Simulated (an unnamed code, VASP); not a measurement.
## Cross-check of Si3GeO8 (amorphous 75SiO2-25GeO2 (mol %)) between VASP and the unnamed code

Aim: how closely do two programs agree when they are given the same cell, functional and k mesh? Of the first pair: The structure shown is the start of the unnamed-code relaxation below; VASP solves that cell, so the two are compared at the walk's first step.

Program: the unnamed code. Level of theory: plane waves, with VASP 6.6.1 beside it; PBE. Results are calculated unless marked as measured.

## Step 1: The structure

The cell holds 96 atoms: 24 Si, 8 Ge and 64 O. Its edges and angles: a = 11.368 Å, b = 11.368 Å, c = 11.368 Å, α = 90.0°, β = 90.0°, γ = 90.0°. As first built, before any earlier steps moved the atoms or strained the cell (in the runner's words): 96 atoms (24 Si, 8 Ge, 64 O) placed at random at 2.58 g/cm^3, melted at 5000 K for 10 ps at fixed volume with the Morse and Coulomb pair potential with partial charges (Pedone, Malavasi, Menziani, Cormack and Segre, J. Phys. Chem. B 110, 11780 (2006)). Quenched from 5000 K to 300 K at 50 K/ps and fixed volume, held 5 ps, then minimised at fixed cell.

## Step 2: unnamed code: relaxation, PBE

The unnamed code runs on its default PAW (the set named soft_2) files.

The two programs are compared at the cell with which this relaxation starts, whose forces are those of its first step.

Contents of input.yaml:

```yaml
crystal:
  lattice:
    - [11.3683, 0.0, 0.0]
    - [0.0, 11.3683, 0.0]
    - [0.0, 0.0, 11.3683]
  atoms:
    - { symbol: Si, position: [0.11292, 0.8444, 0.58818] }
    - { symbol: Si, position: [0.63178, 0.48784, 0.96342] }
    - { symbol: Si, position: [0.31906, 0.20093, 0.05363] }
    - { symbol: Si, position: [0.28807, 0.68816, 0.00792] }
    - { symbol: Si, position: [0.88235, 0.60088, 0.30929] }
    - { symbol: Si, position: [0.44333, 0.96147, 0.62015] }
    - { symbol: Si, position: [0.57982, 0.26554, 0.37878] }
    - { symbol: Si, position: [0.1005, 0.1887, 0.37531] }
    - { symbol: Si, position: [0.72945, 0.88997, 0.89282] }
    - { symbol: Si, position: [0.97362, 0.99554, 0.22075] }
    - { symbol: Si, position: [0.0494, 0.74338, 0.14914] }
    - { symbol: Si, position: [0.28302, 0.42506, 0.66655] }
    - { symbol: Si, position: [0.85821, 0.34394, 0.409] }
    - { symbol: Si, position: [0.04502, 0.14499, 0.99893] }
    - { symbol: Si, position: [0.53165, 0.39719, 0.61556] }
    - { symbol: Si, position: [0.65391, 0.65148, 0.17946] }
    - { symbol: Si, position: [0.32429, 0.35034, 0.26732] }
    - { symbol: Si, position: [0.47048, 0.81278, 0.83856] }
    - { symbol: Si, position: [0.71865, 0.0059, 0.63973] }
    - { symbol: Si, position: [0.25423, 0.16425, 0.59873] }
    - { symbol: Si, position: [0.06506, 0.0772, 0.73957] }
    - { symbol: Si, position: [0.32244, 0.85425, 0.40921] }
    - { symbol: Si, position: [0.43532, 0.33326, 0.85908] }
    - { symbol: Si, position: [0.71865, 0.92774, 0.15484] }
    - { symbol: Ge, position: [0.387, 0.61552, 0.26052] }
    - { symbol: Ge, position: [0.8654, 0.3686, 0.94206] }
    - { symbol: Ge, position: [0.90632, 0.66429, 0.91476] }
    - { symbol: Ge, position: [0.65131, 0.62224, 0.71275] }
    - { symbol: Ge, position: [0.84662, 0.25055, 0.66882] }
    - { symbol: Ge, position: [0.14934, 0.63809, 0.76124] }
[... 60 atom lines left out ...]
    - { symbol: O, position: [0.96139, 0.72885, 0.03956] }
    - { symbol: O, position: [0.18463, 0.16667, 0.02564] }
    - { symbol: O, position: [0.38121, 0.77404, 0.94005] }
    - { symbol: O, position: [0.55253, 0.31494, 0.50751] }
    - { symbol: O, position: [0.19263, 0.13694, 0.72273] }
    - { symbol: O, position: [0.62363, 0.4997, 0.62802] }
kpoints:
  mp_grid: { grid: [1, 1, 1] }
hamiltonian:
  xc: pbe
scf:
  occupations: { method: gaussian, width: 0.05 }
output:
  forces: true
relax:
  f_tol: 0.05
  max_steps: 150
  cell: {}
```

Command:

```console
dft run input.yaml --threads 4 --pin off --max-ram 8192MiB --backend cpu --events-out ev --progress --plain --runs-dir out
```

Numbers of over 12 decimals in the logs are rounded to 6 here.

Output:

```text
Engine: dft, x86_64-unknown-linux-gnu
Pseudopotentials: kind: paw
Pseudopotential: Si, paw, valence charge 4, recommended cutoff 420 eV (normal), Si.paw
Pseudopotential: Ge, paw, valence charge 14, recommended cutoff 420 eV (normal), Ge.paw
Pseudopotential: O, paw, valence charge 6, recommended cutoff 420 eV (normal), O.paw
Functional definition: PBE
  parameter kappa = 0.804
  parameter beta = 0.066725
  exchange = pbe_x(kappa = kappa, mu = beta*pi^2/3)
  correlation = pbe_c(beta = beta)
Crystal: 96 atoms, lattice volume = 1469.219 Å³
Basis set: ecut = 420 eV, 28545 PW (Γ), exchange–correlation on 160×160×160 points (8 copies of the dense FFT grid, shifted against one another)
Bands: 392, of which v1, the nominal top of the filled ones, is band 296 counted from 1 (295 counted from 0)
Symmetry: 1 space group operations
Space group: P1 (ITA 1), of the structure as read, at distance tolerance 1.1e-4 Å
k-points: 1
Non-local potential: Si, projectors of the file, l = 0: 2, l = 1: 2, l = 2: 2
Non-local potential: Ge, projectors of the file, l = 0: 2, l = 1: 2, l = 2: 3, l = 3: 1
Non-local potential: O, projectors of the file, l = 0: 2, l = 1: 2, l = 2: 1
PAW form: soft (Blöchl's): semilocal exchange-correlation on the pseudo side does not see the compensation charge
PAW one-centre angular grid: Si, 110 points (default); XC on 64 Gauss nodes
PAW one-centre angular grid: Ge, 590 points (default); XC on 64 Gauss nodes
PAW one-centre angular grid: O, 110 points (default); XC on 64 Gauss nodes
Initial density: superposition of atomic densities (neutral atoms: chi_scale 0, normalization atom), corrected by the library's trained network
Initial wavefunctions: pseudopotential atomic-orbital guess
Functional: x = pbe(κ = 0.804, μ = 0.219515), c = pbe(β = 0.066725)
SCF iter   1: F=—  HF=-86002.617036 eV  |F-HF|=—  |Δ(HF+E_count)|=         —  Δρ=2.23e-3  dr2=8.57e-2  ethr=1.77e-3  ⟨swp⟩=5.0  Hψ=1681  notcnv=0  defer=87
preconditioner: auto → Resta (q_TF=auto, 2.345 Å⁻¹)  ε∞=2.7  [insulator: Δε(μ)=3.821 eV  Ē_g=18.141 eV  σ=0.050 eV  W_gap=1.00  n_scr=304 (ndim 8)  ℏωp=23.6 eV  f_vac=0.262  D(μ)=0.00/eV (n_scr^D=0)  ε∞_Penn≈2.7]
SCF iter   2: F=—  HF=-86002.615738 eV  |F-HF|=—  |Δ(HF+E_count)|=   1.30e-3  Δρ=1.09e-3  dr2=1.68e-2  ethr=1.45e-5  ⟨swp⟩=2.0  Hψ=628  notcnv=0  defer=88
SCF iter   3: F=—  HF=-86002.617118 eV  |F-HF|=—  |Δ(HF+E_count)|=   1.38e-3  Δρ=4.53e-4  dr2=4.00e-3  ethr=2.84e-6  ⟨swp⟩=2.0  Hψ=495  notcnv=0  defer=88
SCF iter   4: F=—  HF=-86002.616980 eV  |F-HF|=—  |Δ(HF+E_count)|=   1.39e-4  Δρ=1.40e-4  dr2=3.60e-4  ethr=6.76e-7  ⟨swp⟩=2.0  Hψ=563  notcnv=0  defer=88
SCF iter   5: F=—  HF=-86002.616983 eV  |F-HF|=—  |Δ(HF+E_count)|=   2.73e-6  Δρ=9.11e-5  dr2=1.05e-4  ethr=6.08e-8  ⟨swp⟩=2.0  Hψ=588  notcnv=0  defer=88
SCF iter   6: F=—  HF=-86002.616973 eV  |F-HF|=—  |Δ(HF+E_count)|=   9.85e-6  Δρ=2.25e-5  dr2=7.45e-6  ethr=1.77e-8  ⟨swp⟩=2.0  Hψ=576  notcnv=0  defer=88
SCF iter   7: F=—  HF=-86002.614425 eV  |F-HF|=—  |Δ(HF+E_count)|=   2.55e-3  Δρ=1.12e-5  dr2=1.63e-6  ethr=1.26e-9  ⟨swp⟩=2.0  Hψ=688  notcnv=0  defer=91
SCF iter   8: F=—  HF=-86002.614425 eV  |F-HF|=—  |Δ(HF+E_count)|=   1.05e-8  Δρ=3.48e-6  dr2=1.70e-7  ethr=2.75e-10  ⟨swp⟩=2.0  Hψ=595  notcnv=0  defer=91
SCF iter   9: F=-86002.614425 eV  HF=-86002.614425 eV  |F-HF|=1.75e-8  |Δ(HF+E_count)|=   2.18e-8  Δρ=1.65e-6  dr2=3.49e-8  ethr=1.69e-11  ⟨swp⟩=4.0  Hψ=1154  notcnv=0
SCF 1 converged in 9 iterations: F = -86002.614425 eV  dr2 = 3.49e-8
  greatest PAW one-centre occupation: 0.999 electrons in one spin orbital (limit 2), on the Ge atom at site 28 (counted from 0), in its partial waves of l = 2
relax step   1: F+E_penalty+E_count = -86002.61442485 eV  Δ(F+E_penalty+E_count) = +0.000e0 eV  max|allowed force component| = 2.914e0 eV/Å  Δτ_max = 0.0000 Å  P = +3.976 GPa  Ω = 1469.219 Å³  (9 SCF iters, dr2 threshold 1.00e-7 eV, accepted)
Crystal: 96 atoms, lattice volume = 1479.772 Å³
Basis set: ecut = 420 eV, 28899 PW (Γ), exchange–correlation on 160×160×160 points (8 copies of the dense FFT grid, shifted against one another)
Initial density: handed on by an earlier stage of this run
Initial wavefunctions: those handed on with the density
iter 1 solved again at ethr=9.31e-5 eV; its pass at ethr=3.10e-3 eV (dr2=5.51e-1 eV) is discarded
SCF iter   1: F=—  HF=-86004.957833 eV  |F-HF|=—  |Δ(HF+E_count)|=         —  Δρ=9.06e-3  dr2=5.56e-1  ethr=9.31e-5  ⟨swp⟩=5.0  Hψ=1877  notcnv=0
preconditioner: auto → Resta (q_TF=auto, 2.342 Å⁻¹)  ε∞=2.7  [insulator: Δε(μ)=3.929 eV  Ē_g=18.071 eV  σ=0.050 eV  W_gap=1.00  n_scr=326 (ndim 8)  ℏωp=23.5 eV  f_vac=0.265  D(μ)=0.00/eV (n_scr^D=0)  ε∞_Penn≈2.7]
SCF iter   2: F=—  HF=-86004.833839 eV  |F-HF|=—  |Δ(HF+E_count)|=   1.24e-1  Δρ=4.27e-3  dr2=1.18e-1  ethr=9.31e-5  ⟨swp⟩=2.0  Hψ=782  notcnv=0
[...]
atom  92  O     -0.00460413    -0.00267098     0.00087044
  atom  93  O     -0.00336992     0.00025886     0.00091104
  atom  94  O     -0.00043022     0.00081162    -0.00089182
  atom  95  O      0.00138529    -0.00195026    -0.00083123
  atom  96  O     -0.00096680     0.00211005     0.00342773
  max |Σ_I F_I| component: 7.15e-6 eV/Å
--- Stress (GPa, compression-positive) ---
       -0.035371      -0.000385       0.008584
       -0.000384      -0.011255      -0.008784
        0.008584      -0.008784       0.009549
  P = ⅓ Tr σ = -0.0124 GPa (-0.124 kbar)
--- Relaxed structure (14 steps of the walk, 13 accepted, 2 SCFs on fresh bases) ---
  F+E_penalty+E_count = -86008.23823730 eV   max|allowed force component| = 1.125e-2 eV/Å   (the final SCF, on the basis selected at the relaxed cell)
  cell:  # Å, volume = 1418.9374 Å³
    - [10.853343, 0.00255155, 0.175118]
    - [0.00255155, 11.334624, -0.111379]
    - [0.175118, -0.111379, 11.538257]
  atoms:
    - { symbol: Si, position: [0.118539, 0.822019, 0.603919] }
    - { symbol: Si, position: [0.636484, 0.484315, 0.953317] }
    - { symbol: Si, position: [0.333971, 0.205931, 0.051332] }
    - { symbol: Si, position: [0.277943, 0.691754, 0.000900108] }
    - { symbol: Si, position: [0.875400, 0.607158, 0.324733] }
    - { symbol: Si, position: [0.451700, 0.954846, 0.606928] }
    - { symbol: Si, position: [0.577980, 0.281516, 0.376913] }
    - { symbol: Si, position: [0.105538, 0.198923, 0.368117] }
    - { symbol: Si, position: [0.715758, 0.884840, 0.898666] }
    - { symbol: Si, position: [0.973695, 1.004679, 0.205954] }
    - { symbol: Si, position: [0.037802, 0.748247, 0.155727] }
    - { symbol: Si, position: [0.272580, 0.408156, 0.681410] }
    - { symbol: Si, position: [0.856571, 0.354195, 0.424409] }
    - { symbol: Si, position: [0.050542, 0.148683, 0.989621] }
    - { symbol: Si, position: [0.525004, 0.405194, 0.620529] }
    - { symbol: Si, position: [0.661326, 0.644415, 0.179861] }
    - { symbol: Si, position: [0.329256, 0.363471, 0.257646] }
    - { symbol: Si, position: [0.453393, 0.816462, 0.824168] }
    - { symbol: Si, position: [0.735373, -0.000889818, 0.659950] }
    - { symbol: Si, position: [0.259564, 0.153393, 0.582716] }
    - { symbol: Si, position: [0.067115, 0.065737, 0.728514] }
    - { symbol: Si, position: [0.324720, 0.859802, 0.409353] }
    - { symbol: Si, position: [0.439608, 0.334871, 0.855638] }
    - { symbol: Si, position: [0.716420, 0.920697, 0.156535] }
    - { symbol: Ge, position: [0.379949, 0.630173, 0.239339] }
    - { symbol: Ge, position: [0.877652, 0.370489, 0.937802] }
    - { symbol: Ge, position: [0.899170, 0.664956, 0.927766] }
    - { symbol: Ge, position: [0.645378, 0.622170, 0.717341] }
    - { symbol: Ge, position: [0.859324, 0.242932, 0.670845] }
    - { symbol: Ge, position: [0.141514, 0.624718, 0.771611] }
    - { symbol: Ge, position: [0.466802, 0.051222, 0.256414] }
    - { symbol: Ge, position: [0.845763, 0.777566, 0.543733] }
    - { symbol: O, position: [0.326156, 0.334530, 0.118388] }
    - { symbol: O, position: [0.438542, 0.858457, 0.499701] }
    - { symbol: O, position: [0.983272, 0.145554, 0.644770] }
    - { symbol: O, position: [0.766713, 0.748606, 0.895311] }
    - { symbol: O, position: [0.032829, 0.874875, 0.223445] }
    - { symbol: O, position: [0.000320966, 0.647739, 0.251140] }
    - { symbol: O, position: [0.392806, 0.111580, 0.138156] }
    - { symbol: O, position: [0.726744, 0.315443, 0.358130] }
    - { symbol: O, position: [0.538842, 0.635198, 0.265288] }
    - { symbol: O, position: [0.344985, 0.974791, 0.326105] }
    - { symbol: O, position: [0.301343, 0.366118, 0.812932] }
    - { symbol: O, position: [0.980761, 0.276459, 0.394534] }
    - { symbol: O, position: [0.815885, 0.715140, 0.406600] }
    - { symbol: O, position: [0.744049, 0.952570, 0.020331] }
    - { symbol: O, position: [0.393662, 0.903148, 0.728545] }
    - { symbol: O, position: [0.735634, 0.143521, 0.663519] }
    - { symbol: O, position: [0.299920, 0.502855, 0.284888] }
    - { symbol: O, position: [0.377463, 0.631660, 0.085466] }
    - { symbol: O, position: [0.199633, 0.872064, 0.493341] }
    - { symbol: O, position: [0.700180, 0.536544, 0.833178] }
    - { symbol: O, position: [0.505494, 0.692530, 0.762770] }
    - { symbol: O, position: [0.823423, 0.988980, 0.230599] }
    - { symbol: O, position: [1.003016, 0.745012, 0.555556] }
    - { symbol: O, position: [0.923298, 0.517290, 0.972985] }
[...]
- { symbol: O, position: [0.149373, 0.490181, 0.690641] }
    - { symbol: O, position: [0.714701, 0.777771, 0.169851] }
    - { symbol: O, position: [0.945238, 0.749543, 0.047594] }
    - { symbol: O, position: [0.196787, 0.166845, 0.012013] }
    - { symbol: O, position: [0.346186, 0.793842, 0.924112] }
    - { symbol: O, position: [0.541747, 0.315338, 0.511158] }
    - { symbol: O, position: [0.207927, 0.109157, 0.708191] }
    - { symbol: O, position: [0.626581, 0.510633, 0.610679] }
```

It took 2.6 min on 4 threads of Intel Xeon Platinum 8488C (Sapphire Rapids), shared host; peak memory 2.1 GiB.

In the SCF lines HF is the Harris–Foulkes energy and dr2 the Hartree energy of the density residual, in eV; the loop may stop once dr2 is under the threshold and the program's other checks hold. Hψ counts applications of the Hamiltonian.

## Step 3: VASP: single point, PBE, start cell, pair 1

The same cell, functional, mesh and smearing now go to VASP, with its own data sets.

Lines of VASP's logs that name or quote its potential files are left out.

Contents of INCAR:

```
SYSTEM = Si3GeO8
PREC = Accurate
ENCUT = 520
EDIFF = 1E-06
NELM = 120
ISMEAR = 0
SIGMA = 0.05
LREAL = Auto
ALGO = Normal
GGA = PE
NBANDS = 368
LORBIT = 11
LWAVE = .FALSE.
LCHARG = .FALSE.
ISIF = 2
LASPH = .TRUE.
GGA_COMPAT = .FALSE.
EFERMI = MIDGAP
NCORE = 2
```

Contents of POSCAR:

```
Si3GeO8
1.0
   11.3683000000      0.0000000000      0.0000000000
    0.0000000000     11.3683000000      0.0000000000
    0.0000000000      0.0000000000     11.3683000000
Si Ge O
24 8 64
Direct
    0.1129192579      0.8444006580      0.5881794112
    0.6317831162      0.4878389909      0.9634158141
    0.3190626567      0.2009271395      0.0536315896
    0.2880729749      0.6881591795      0.0079167510
    0.8823482843      0.6008813983      0.3092898674
    0.4433292577      0.9614718120      0.6201542887
    0.5798228407      0.2655366238      0.3787813481
    0.1004987553      0.1887001575      0.3753067741
    0.7294494340      0.8899659580      0.8928159883
    0.9736196265      0.9955402303      0.2207542025
    0.0494005260      0.7433829157      0.1491427918
    0.2830238470      0.4250591557      0.6665464493
    0.8582109902      0.3439388475      0.4089969477
    0.0450199238      0.1449908957      0.9989268404
    0.5316538093      0.3971921923      0.6155625731
    0.6539060370      0.6514782333      0.1794639480
    0.3242877123      0.3503426194      0.2673222909
    0.4704837135      0.8127776361      0.8385598550
    0.7186474671      0.0059023777      0.6397262563
    0.2542332627      0.1642461934      0.5987262827
    0.0650581002      0.0771971183      0.7395740788
    0.3224404704      0.8542526147      0.4092080610
    0.4353157464      0.3332600301      0.8590818328
    0.7186474671      0.9277376565      0.1548428525
    0.3869971764      0.6155185912      0.2605226815
    0.8653976408      0.3686039249      0.9420581793
    0.9063184469      0.6642857771      0.9147629813
    0.6513111019      0.6222390331      0.7127538858
    0.8466173482      0.2505475753      0.6688159179
    0.1493363124      0.6380901278      0.7612395873
[... 60 atom lines left out ...]
    0.9613926445      0.7288512794      0.0395573657
    0.1846274289      0.1666739970      0.0256414767
    0.3812091518      0.7740383347      0.9400526024
    0.5525276427      0.3149371498      0.5075077188
    0.1926321438      0.1369421989      0.7227289920
    0.6236288627      0.4996965245      0.6280182613
```

Contents of KPOINTS:

```
Automatic mesh
0
Gamma
1 1 1
0 0 0
```

The projector-augmented-wave data sets are Si, Ge_d and O (PBE family, release 64).

Command:

```console
mpirun -np 8 vasp_gam
```

Output:

```text
[banner, memory and clock lines left out]
running    8 mpi-ranks, on    1 nodes
[...]
LDA part: xc-table for (Slater+PW92), standard interpolation
 POSCAR, INCAR and KPOINTS ok, starting setup
[...]
entering main loop
       N       E                     dE             d eps       ncg     rms          rms(c)
DAV:   1     0.148105641696E+05    0.14811E+05   -0.23323E+05  1048   0.265E+03
DAV:   2     0.215774944479E+04   -0.12653E+05   -0.11753E+05   896   0.847E+02
DAV:   3    -0.537456014070E+03   -0.26952E+04   -0.25783E+04   816   0.298E+02
DAV:   4    -0.807277762990E+03   -0.26982E+03   -0.26584E+03   872   0.112E+02
[...]
DAV:  18    -0.710713838109E+03    0.13687E-05   -0.76297E-06   840   0.757E-03    0.130E-02
DAV:  19    -0.710713836572E+03    0.15376E-05   -0.21015E-06   592   0.673E-03    0.813E-03
DAV:  20    -0.710713835715E+03    0.85719E-06   -0.82348E-06   824   0.897E-03
   1 F= -.71071384E+03 E0= -.71071384E+03  d E =0.000000E+00
```

OUTCAR, selected parts (step 3):

```text
  Total       12.2184055     49.3181177     45.5774842     -0.5422532      2.4459014      8.9846271
[...]
9.03730      8.68070     10.04410        -0.067358     -0.674972     -0.562332
      0.34230      9.86780      2.37700         0.775158      0.200186      0.819746
      0.01770      7.33520      2.76700         0.721462     -0.627473      0.548635
      4.40650      1.30830      1.64040        -0.045827     -0.811814     -0.394559
      8.22030      3.39500      4.08240         0.300670     -0.024755     -0.357575
      6.14060      7.15360      2.98880         0.175912     -0.095828      1.037499
      4.22460     10.85920      3.64590        -0.802493      0.085557     -0.482278
      3.62030      4.41830      9.11360        -1.374420      0.353122      0.934028
     11.12300      3.02490      4.34810        -0.266900      0.335399     -0.218007
      9.52470      7.94830      4.58570        -0.392875      0.206066     -0.181236
      8.60320     10.76700      0.20390         0.579219      1.173736      0.573417
      4.70220     10.28570      8.49450        -1.162201      0.413987      0.376276
      8.50740      1.60920      7.19800        -1.152829      0.475987     -0.766566
      3.63060      5.52490      3.41140        -1.084407      1.193257      0.993413
[...]
-----------------------------------------------------------------------------------
    total drift:                                0.012294     -0.010673     -0.008900

  FREE ENERGIE OF THE ION-ELECTRON SYSTEM (eV)
  ---------------------------------------------------
  free  energy   TOTEN  =      -710.7138357147 eV

  energy  without entropy=     -710.7138357147  energy(sigma->0) =     -710.71383571

[... 2 further parts left out ...]
[key lines of the parts left out:]
E-fermi :   2.0448
```

The run ends at a pressure of 3.89 GPa, with forces up to 3.6 eV/Å.

## Step 4: Comparison

Known differences besides the potentials themselves: the cutoff is 420 eV in the unnamed code and 520 eV in VASP (PREC = Accurate, projectors in real space). Total energies have different zeros and are not compared.

Forces on 9 of the 96 atoms, those with the largest forces and the largest differences (eV/Å; atoms numbered as in POSCAR):

| atom | unnamed code x, y, z | VASP x, y, z |
| --- | --- | --- |
| Si12 | 2.914, -1.394, 1.567 | 2.852, -1.385, 1.547 |
| Si15 | -2.657, 0.439, 2.505 | -2.631, 0.401, 2.458 |
| Si17 | 1.084, -2.309, 0.020 | 1.070, -2.312, 0.046 |
| Si18 | 1.988, -0.889, -1.235 | 1.947, -0.888, -1.204 |
| Si19 | 0.287, -1.446, 1.875 | 0.276, -1.438, 1.870 |
| Si23 | 0.405, 1.433, -2.491 | 0.419, 1.406, -2.454 |
| O70 | -0.153, 1.400, 0.359 | -0.157, 1.320, 0.476 |
| O91 | -0.333, 0.612, 0.306 | -0.381, 0.564, 0.207 |
| O96 | 1.475, 0.342, -1.298 | 1.510, 0.440, -1.240 |

The forces differ by 32 meV/Å r.m.s., which is 4.1 % of the r.m.s. force of 0.784 eV/Å (both taken over all components).

## Step 5: unnamed code: relaxation, PBE

This run makes the geometry at which the two programs are then compared. The cell compared in this pair holds 1418.94 Å³, against 1469.22 Å³ for the pair before.

The structure compared here is the end of the unnamed-code relaxation.

This is the run of step 2 again, met here at its other cell.

(Continued in part 2 of 2.)

[Lines on the potential files, build, host, timing and source positions are cut from VASP's logs without a mark.]

[Logs are printed without paths, hosts, clocks, repeated set-up lines and the standing remarks that a program may print on its own settings, such as how far it seeks lower states.]

[Hosts, paths, dates, database ids (printed as entryN), source tags and the programs' standing remarks are cut or masked in the printed files.]

[VASP runs that did not converge can be left out without a line of their own.]
